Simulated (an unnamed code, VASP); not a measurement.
NaHg2 in VASP and in the unnamed code

```
Na Hg
1.0
     5.11696   -0.02009    0.00042
    -2.57587    4.38721    0.05828
     0.00027    0.04338    3.25137
Na Hg
1 2
Direct
  0.00337 0.99505 0.07015
  0.33716 0.65372 0.45922
  0.62519 0.30194 0.48453
```

Alike in both runs: task single point; functional LDA; k mesh 5 × 5 × 6; occupations fermi-dirac, width 0.1 eV; no spin polarisation.

|  | VASP | unnamed code |
| --- | --- | --- |
| version | VASP 6.6.1 | unnamed code |
| potentials or method | VASP PAW LDA potentials, release 64 (Na_pv, Hg) | plane waves, PAW |
| plane-wave cutoff (eV) | 520 | 540 |
| valence electrons in the cell | 31 | 49 |

```tsv
	VASP	unnamed code	unnamed code less VASP
pressure (GPa)	-2.4	-2.6	-0.24
largest component of the traceless stress (GPa)	1.07	0.95	-0.116
rms of the force components (eV/Å)	0.254	0.240	-0.0144
```

Atom by atom the forces differ by 0.015 eV/Å (rms over components). The two sets of potentials don't hold the same shells in valence. The unnamed code warned: «stress_scf_threshold_loose».

The runs have no spin-orbit coupling, so splittings on Hg are missing.
